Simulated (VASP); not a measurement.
# TiAu (P-6m2) in VASP: further runs, part 2 of 2

VASP 6.6.1. The steps go on from the part before.

**4. Single point, r2SCAN (16.18 Å³/atom)**

This run uses another cell than the first one, of 16.18 Å³/atom.

File POSCAR:

```
TiAu
1.0
    2.9046131167      0.0000000000      0.0000000000
   -1.4523065584      2.5154687473      0.0000000000
    0.0000000000      0.0000000000      4.4291870212
Ti Au
1 1
Direct
    0.0000000000      0.0000000000      0.0000000000
    0.3333333333      0.6666666667      0.5000000000
```

File INCAR.step1:

```
PREC     = Accurate       # precision mode
ENCUT    = 550            # plane-wave cutoff, eV
ISMEAR   = -1             # smearing method
SIGMA    = 0.05           # smearing width, eV
LREAL    = F              # projectors in reciprocal space
LASPH    = T              # aspherical terms in the spheres
NELM     = 120            # most SCF steps
NBANDS   = 18             # bands
GGA      = PE             # functional
ALGO     = Normal         # electronic algorithm
EDIFF    = 1E-5           # SCF threshold, eV
LWAVE    = T              # write WAVECAR
LCHARG   = F              # write CHGCAR
GGA_COMPAT= F
```

File INCAR.step2:

```
PREC     = Accurate       # precision mode
ENCUT    = 550            # plane-wave cutoff, eV
EDIFF    = 1E-6           # SCF threshold, eV
ISMEAR   = -1             # smearing method
SIGMA    = 0.05           # smearing width, eV
LREAL    = F              # projectors in reciprocal space
LASPH    = T              # aspherical terms in the spheres
NELM     = 120            # most SCF steps
ALGO     = Normal         # electronic algorithm
ISIF     = 2              # what is computed and relaxed
LWAVE    = F              # write WAVECAR
LCHARG   = T              # write CHGCAR
METAGGA  = R2SCAN         # meta-GGA
LMIXTAU  = T            
LELF     = T              # ELF
LVHAR    = T            
NBANDS   = 18             # bands
ISTART   = 1            
GGA_COMPAT= F
```

File KPOINTS:

```
Automatic mesh
0
Gamma
  13 13 7
```

Potentials or basis: VASP PAW PBE potentials, release 64 (Ti_sv, Au).

On the command line:

```bash
$ cat potpaw_PBE.64/Ti_sv/POTCAR potpaw_PBE.64/Au/POTCAR > POTCAR
$ cp INCAR.step1 INCAR
$ mpirun -np 1 vasp_std > vasp.out
$ cp INCAR.step2 INCAR
$ mpirun -np 1 vasp_std > vasp.out
```

OUTCAR:

```text
PREC = Accurate
   ENCUT = 550
   EDIFF = 1E-6
   ISMEAR = -1
   LREAL = F
   LASPH = T
   NELM = 120
   ISIF = 2
   METAGGA = R2SCAN
   ISTART = 1

 ion  position               nearest neighbor table
   1  0.000  0.000  0.000-   2 2.78   2 2.78   2 2.78   2 2.78   2 2.78   2 2.78
   2  0.333  0.667  0.500-   1 2.78   1 2.78   1 2.78   1 2.78   1 2.78   1 2.78

  LATTYP: Found a hexagonal cell.
 ALAT       =     2.9046131167
 C/A-ratio  =     1.5248801969

  Lattice vectors:

 A1 = (   2.9046131167,   0.0000000000,   0.0000000000)
[... 191 lines left out ...]
      6       3.0237      2.00000
[... 481 lines left out ...]
      5       1.2400      2.00000
      6       3.4095      2.00000
[... 10 lines left out ...]
     17      18.5638      0.00000
     18      23.6640      0.00000

 [... further k-points ...]
[... 5 lines left out ...]
  --------------------------------------------------------------------------------------
  -------------------------------------------------------------------------------------
  Total        1.8972161      1.8972161      2.0833172     -0.0000000     -0.0000000      0.0000000
  in kB       93.9282314     93.9282314    103.1418065     -0.0000000     -0.0000000      0.0000000
  external PRESSURE =      96.9994231 kB  Pullay stress =       0.0000000 kB

 VOLUME and BASIS-vectors are now :
 -----------------------------------------------------------------------------
  energy-cutoff  :      550.00
  volume of cell :       32.36
      direct lattice vectors                 reciprocal lattice vectors
     2.904613117  0.000000000  0.000000000     0.344279930  0.198770110  0.000000000
    -1.452306558  2.515468747  0.000000000     0.000000000  0.397540220  0.000000000
     0.000000000  0.000000000  4.429187021     0.000000000  0.000000000  0.225775068

 POSITION                                       TOTAL-FORCE (eV/Angst)
 -----------------------------------------------------------------------------------
      0.00000      0.00000      0.00000        -0.000000      0.000000      0.000000
     -0.00000      1.67698      2.21459         0.000000     -0.000000      0.000000
 -----------------------------------------------------------------------------------
    total drift:                                0.000000     -0.000000     -0.000000

  FREE ENERGIE OF THE ION-ELECTRON SYSTEM (eV)
  ---------------------------------------------------
  free  energy   TOTEN  =       -63.7852177704 eV

  energy  without entropy=      -63.7602801739  energy(sigma->0) =      -63.77274897
```

OSZICAR.step1:

```text
N       E                     dE             d eps       ncg     rms          rms(c)
DAV:   1     0.199701956325E+03    0.19970E+03   -0.12006E+04  3024   0.148E+03
DAV:   2    -0.200951443931E+01   -0.20171E+03   -0.19629E+03  3164   0.381E+02
DAV:   3    -0.125086812343E+02   -0.10499E+02   -0.10323E+02  3932   0.866E+01
DAV:   4    -0.127997186750E+02   -0.29104E+00   -0.28966E+00  3594   0.127E+01
DAV:   5    -0.128086121286E+02   -0.88935E-02   -0.88910E-02  3726   0.205E+00    0.122E+01
DAV:   6    -0.114053011703E+02    0.14033E+01   -0.49972E+00  3220   0.197E+01    0.642E+00
DAV:   7    -0.113524814356E+02    0.52820E-01   -0.10802E+00  3736   0.869E+00    0.276E+00
DAV:   8    -0.112937765648E+02    0.58705E-01   -0.40419E-01  3418   0.511E+00    0.234E+00
DAV:   9    -0.112898359022E+02    0.39407E-02   -0.23959E-02  3246   0.142E+00    0.171E-01
DAV:  10    -0.112895941938E+02    0.24171E-03   -0.19491E-03  3670   0.304E-01    0.723E-02
DAV:  11    -0.112896605201E+02   -0.66326E-04   -0.11535E-04  3632   0.819E-02    0.426E-02
DAV:  12    -0.112896701333E+02   -0.96132E-05   -0.62542E-05  3234   0.596E-02
   1 F= -.11289670E+02 E0= -.11276058E+02  d E =-.272242E-01
```

Run time: 3.7 min. Hardware: 1 thread of Intel Xeon 8259CL, shared host; peak memory 0.21 GiB.

What came out:

```
Free energy            : -63.7852 eV
Pressure               : 9.7 GPa
Band gap on the k mesh : zero (an odd number of electrons rules out a gap without spin polarisation)
```

Stress tensor (GPa, compression positive):
```
 9.39  0.00  0.00
 0.00  9.39  0.00
 0.00  0.00 10.31
```

Caveat: the cell stands under pressure; the PAW data sets were made with another functional, which shifts forces and pressure a little; spin-orbit coupling is left out, which moves the levels of the heavy elements.

**5. Single point, r2SCAN (16.88 Å³/atom)**

This run uses another cell than the first one, of 16.88 Å³/atom.

File POSCAR:

```
TiAu
1.0
    2.9461131967      0.0000000000      0.0000000000
   -1.4730565984      2.5514088708      0.0000000000
    0.0000000000      0.0000000000      4.4924696713
Ti Au
1 1
Direct
    0.0000000000      0.0000000000      0.0000000000
    0.3333333333      0.6666666667      0.5000000000
```

File INCAR.step1:

```
SYSTEM = TiAu
ALGO     = Normal         ! electronic algorithm
EDIFF    = 1E-5           ! SCF threshold, eV
ENCUT    = 550            ! plane-wave cutoff, eV
GGA      = PE             ! functional
GGA_COMPAT= .False.      
ISMEAR   = -1             ! smearing method
LASPH    = .True.         ! aspherical terms in the spheres
LCHARG   = .False.        ! write CHGCAR
LREAL    = .False.        ! projectors in reciprocal space
LWAVE    = .True.         ! write WAVECAR
NBANDS   = 18             ! bands
NELM     = 120            ! most SCF steps
PREC     = Accurate       ! precision mode
SIGMA    = 0.05           ! smearing width, eV
```

File INCAR.step2:

```
SYSTEM = TiAu
ALGO     = Normal         ! electronic algorithm
EDIFF    = 1E-6           ! SCF threshold, eV
ENCUT    = 550            ! plane-wave cutoff, eV
GGA_COMPAT= .False.      
ISIF     = 2              ! what is computed and relaxed
ISMEAR   = -1             ! smearing method
ISTART   = 1            
LASPH    = .True.         ! aspherical terms in the spheres
LCHARG   = .False.        ! write CHGCAR
LMIXTAU  = .True.       
LREAL    = .False.        ! projectors in reciprocal space
LWAVE    = .False.        ! write WAVECAR
METAGGA  = R2SCAN         ! meta-GGA
NBANDS   = 18             ! bands
NELM     = 120            ! most SCF steps
PREC     = Accurate       ! precision mode
SIGMA    = 0.05           ! smearing width, eV
```

File KPOINTS:

```
k-points
0
Gamma
  13 13 7
  0 0 0
```

On the command line:

```bash
$ cat potpaw_PBE.64/Ti_sv/POTCAR potpaw_PBE.64/Au/POTCAR > POTCAR
$ cp INCAR.step1 INCAR
$ mpirun -np 1 vasp_std > vasp.out
$ cp INCAR.step2 INCAR
$ mpirun -np 1 vasp_std > vasp.out
```

Run time: 4.7 min. Hardware: 1 thread of Intel Xeon 8259CL, shared host; peak memory 0.21 GiB.

It converged, with:

```yaml
Free_energy: -63.8383 eV
Pressure: 2.5 GPa
Band_gap_on_the_k_mesh: zero (an odd number of electrons rules out a gap without spin polarisation)
```

Stress tensor (GPa, compression positive):
```
3.01 0.00 0.00
0.00 3.01 0.00
0.00 0.00 1.63
```

Levels at points of the mesh, in eV from the Fermi level:
```csv
k point,band 8,band 9,band 10,band 11,band 12,band 13,band 14,band 15
"(0.00, 0.00, 0.00)",-5.16,-4.10,-4.10,-0.97,0.01,0.93,0.93,2.42
```

Caveat: the PAW data sets were made with another functional, which shifts forces and pressure a little; spin-orbit coupling is left out, which moves the levels of the heavy elements.

**6. Single point, r2SCAN**

This run uses another cell than the first one, of 17.59 Å³/atom.

File POSCAR:

```
TiAu
1.0
    2.9864759274      0.0000000000      0.0000000000
   -1.4932379637      2.5863640209      0.0000000000
    0.0000000000      0.0000000000      4.5540180000
Ti Au
1 1
Direct
    0.0000000000      0.0000000000      0.0000000000
    0.3333333333      0.6666666667      0.5000000000
```

File INCAR.step1:

```
PREC = Accurate
ENCUT = 550
ISMEAR = -1
SIGMA = 0.05
LREAL = False
LASPH = True
NELM = 120
NBANDS = 18
GGA = PE
ALGO = Normal
EDIFF = 1E-5
LWAVE = True
LCHARG = False
GGA_COMPAT = False
```

File INCAR.step2:

```
PREC = Accurate
ENCUT = 550
EDIFF = 1E-6
ISMEAR = -1
SIGMA = 0.05
LREAL = False
LASPH = True
NELM = 120
ALGO = Normal
ISIF = 2
LWAVE = False
LCHARG = False
METAGGA = R2SCAN
LMIXTAU = True
NBANDS = 18
ISTART = 1
GGA_COMPAT = False
```

File KPOINTS:

```
Automatic mesh
0
Gamma
  13 13 7
```

Potentials or basis: VASP PAW PBE potentials, release 64 (Ti_sv, Au).

On the command line:

```bash
$ cat potpaw_PBE.64/Ti_sv/POTCAR potpaw_PBE.64/Au/POTCAR > POTCAR
$ cp INCAR.step1 INCAR
$ mpirun -np 1 vasp_std > vasp.out
$ cp INCAR.step2 INCAR
$ mpirun -np 1 vasp_std > vasp.out
```

Run time: 4.9 min. Hardware: 1 thread of Intel Xeon 8259CL, shared host; peak memory 0.21 GiB.

It converged, with:

```yaml
Free_energy: -63.8355 eV
Pressure: -3.1 GPa
Band_gap_on_the_k_mesh: zero (an odd number of electrons rules out a gap without spin polarisation)
```

Stress tensor (GPa, compression positive):
```
-2.03  0.00  0.00
 0.00 -2.03  0.00
 0.00  0.00 -5.22
```

Levels at points of the mesh, in eV from the Fermi level:
| k point | band 9 | band 10 | band 11 | band 12 | band 13 | band 14 | band 15 | band 16 |
| --- | --- | --- | --- | --- | --- | --- | --- | --- |
| (0.00, 0.00, 0.00) | -3.98 | -3.98 | -0.95 | 0.03 | 0.90 | 0.90 | 2.29 | 2.29 |

Caveat: the cell stands under tension; the PAW data sets were made with another functional, which shifts forces and pressure a little; spin-orbit coupling is left out, which moves the levels of the heavy elements.

**7. Overview**

| cell | gap on the mesh (eV) | pressure (GPa) |
| --- | --- | --- |
| a = 2.772, b = 2.772, c = 4.228 Å, angles 90.0, 90.0, 120.0°, 2 atoms | none | 44.7 |
| a = 2.840, b = 2.840, c = 4.331 Å, angles 90.0, 90.0, 120.0°, 2 atoms | none | 24.2 |
| a = 2.905, b = 2.905, c = 4.429 Å, angles 90.0, 90.0, 120.0°, 2 atoms | none | 9.7 |
| a = 2.946, b = 2.946, c = 4.492 Å, angles 90.0, 90.0, 120.0°, 2 atoms | none | 2.5 |
| a = 2.986, b = 2.986, c = 4.554 Å, angles 90.0, 90.0, 120.0°, 2 atoms | none | -3.1 |

Alike in all rows: task single point; level r2SCAN; potentials or basis VASP PAW PBE potentials, release 64 (Ti_sv, Au); no spin polarisation; k mesh 13 × 13 × 7; cutoff (eV) 550; smearing fermi-dirac 0.05 eV.

Caveats: the PAW data sets were made with another functional, which shifts forces and pressure a little; spin-orbit coupling is left out, which moves the levels of the heavy elements; the cell stands under pressure (at least some runs); the cell stands under tension (at least some runs).

Total energies depend on the potentials used, so only differences within one code and one set of settings carry meaning.
